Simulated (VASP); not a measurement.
# MoP: convergence, STM pictures by Tersoff and Hamann

MoP, slab, 8 atoms in the cell. PBE, Tersoff-Hamann STM maps; PAW potentials Mo_sv, P (PBE set). VASP 6.6.1.

Wanted: mean density at the tip within 15 %; corrugation within 0.06 Å.

POSCAR:
```
MoP
1.0
    3.1910000000      0.0000000000      0.0000000000
    0.0000000000      3.2230000535      0.0000000000
    0.0000000000      0.0000000000     24.3039997422
Mo P
4 4
Direct
    0.0000000000      0.5000000000      0.3085911817
    0.0000000000      0.0000000000      0.4234364727
    0.0000000000      0.5000000000      0.5382817637
    0.0000000000      0.0000000000      0.6531270547
    0.5000000000      0.0000000000      0.3468729453
    0.5000000000      0.5000000000      0.4617182363
    0.5000000000      0.0000000000      0.5765635273
    0.5000000000      0.5000000000      0.6914088183
```

The series start from k mesh: 10 × 10 × 1; Cutoff ENCUT (eV): 500; SCF threshold EDIFF (eV): 1e-7; PREC: Accurate. Each series keeps the choices made before it, and each single choice may use up half of a tolerance. Times cover all steps of a run.

## k mesh

| k mesh | Mean density at the tip, largest deviation | Corrugation, largest deviation (Å) | Time (s) |
|---|---|---|---|
| 4 × 4 × 1 | 72 % | 0.185 | 127 |
| 7 × 7 × 1 | 15 % | 0.185 | 147 |
| 10 × 10 × 1 | 9.7 % | 0.017 | 232 |
| 15 × 14 × 1 | 10 % | 0.034 | 410 |
| 20 × 20 × 1 (reference) | 0 % | 0.000 | 911 |

## Cutoff ENCUT (eV)

| Cutoff ENCUT (eV) | Mean density at the tip, largest deviation | Corrugation, largest deviation (Å) | Time (s) |
|---|---|---|---|
| 300 | 2.5 % | 0.011 | 378 |
| 400 | 2.4 % | 0.009 | 642 |
| 500 | 0.49 % | 0.006 | 911 |
| 700 (reference) | 0 % | 0.000 | 1740 |

## SCF threshold EDIFF (eV)

| SCF threshold EDIFF (eV) | Mean density at the tip, largest deviation | Corrugation, largest deviation (Å) | Time (s) |
|---|---|---|---|
| 0.0001 | 0.44 % | 0.000 | 261 |
| 1e-5 | 0.063 % | 0.000 | 375 |
| 1e-7 (reference) | 0 % | 0.000 | 378 |

## Question

The rows run from the loosest to the tightest. For each series: choose the loosest value from which every tighter one stays within half of the tolerance.

## Answer

- k mesh: 20 × 20 × 1, the tightest run, since the next looser one is off by more than half of the tolerance (convergence isn't shown beyond it)
- Cutoff ENCUT (eV): 300
- SCF threshold EDIFF (eV): 0.0001

## All choices together

| Input | Mean density at the tip, largest deviation | Corrugation, largest deviation (Å) | Time (s) |
|---|---|---|---|
| program defaults, k points 0.5 per Å apart (naive) | 66 % | 2.366 | 16 |
| chosen settings | 2.9 % | 0.011 | 261 |
| reference settings throughout | 0 % | 0.000 | 1740 |

The chosen settings stay within the tolerance of the reference run, but the reference itself isn't shown to be converged in: k mesh.

Values of the reference run: Mean density at the tip: 78.66, 60.42, 163.2, 155.1 1e-6 e/Å³; Corrugation: 0.586, 0.34, 0.55, 0.405 Å.

## The input

INCAR.step1:
```
SYSTEM = MoP
ALGO = Normal
EDIFF = 1E-4
ENCUT = 300
GGA = PE
ISMEAR = 0
KPAR = 4
LASPH = .True.
LCHARG = .False.
LMAXMIX = 4
LREAL = .False.
LWAVE = .True.
NBANDS = 54
NELM = 120
PREC = Accurate
SIGMA = 0.02
```

INCAR.step2, as INCAR.step1 but for:
```
- KPAR = 4
- LWAVE = .True.
+ EINT = -0.8 0
+ ISTART = 1
+ LPARD = .True.
+ LWAVE = .False.
+ NBMOD = -3
```

INCAR.step3, as INCAR.step2 but for:
```
- EINT = -0.8 0
+ EINT = 0 0.8
```

INCAR.step4 to INCAR.step5 change the same tag again: EINT = -1.6 0, 0 1.6.

KPOINTS:
```
Automatic mesh
0
Gamma
  20 20 1
  0 0 0
```

Commands (each step's output is kept before the next begins):
```
cat potpaw_PBE.64/Mo_sv/POTCAR potpaw_PBE.64/P/POTCAR > POTCAR
cp INCAR.step1 INCAR
mpirun -np 4 vasp_std > vasp.out
cp INCAR.step2 INCAR
mpirun -np 1 vasp_std > vasp.out
mv PARCHG PARCHG.sample_bias_-0.8_V
cp INCAR.step3 INCAR
mpirun -np 1 vasp_std > vasp.out
mv PARCHG PARCHG.sample_bias_+0.8_V
cp INCAR.step4 INCAR
mpirun -np 1 vasp_std > vasp.out
mv PARCHG PARCHG.sample_bias_-1.6_V
cp INCAR.step5 INCAR
mpirun -np 1 vasp_std > vasp.out
mv PARCHG PARCHG.sample_bias_+1.6_V
```

Limits: the tip is a point and the surface isn't relaxed.

The chosen input took VASP 6.6.1 261 s on 4 cores (Intel Xeon Platinum 8259CL @ 2.50GHz (Skylake/Cascade Lake)), a shared host.
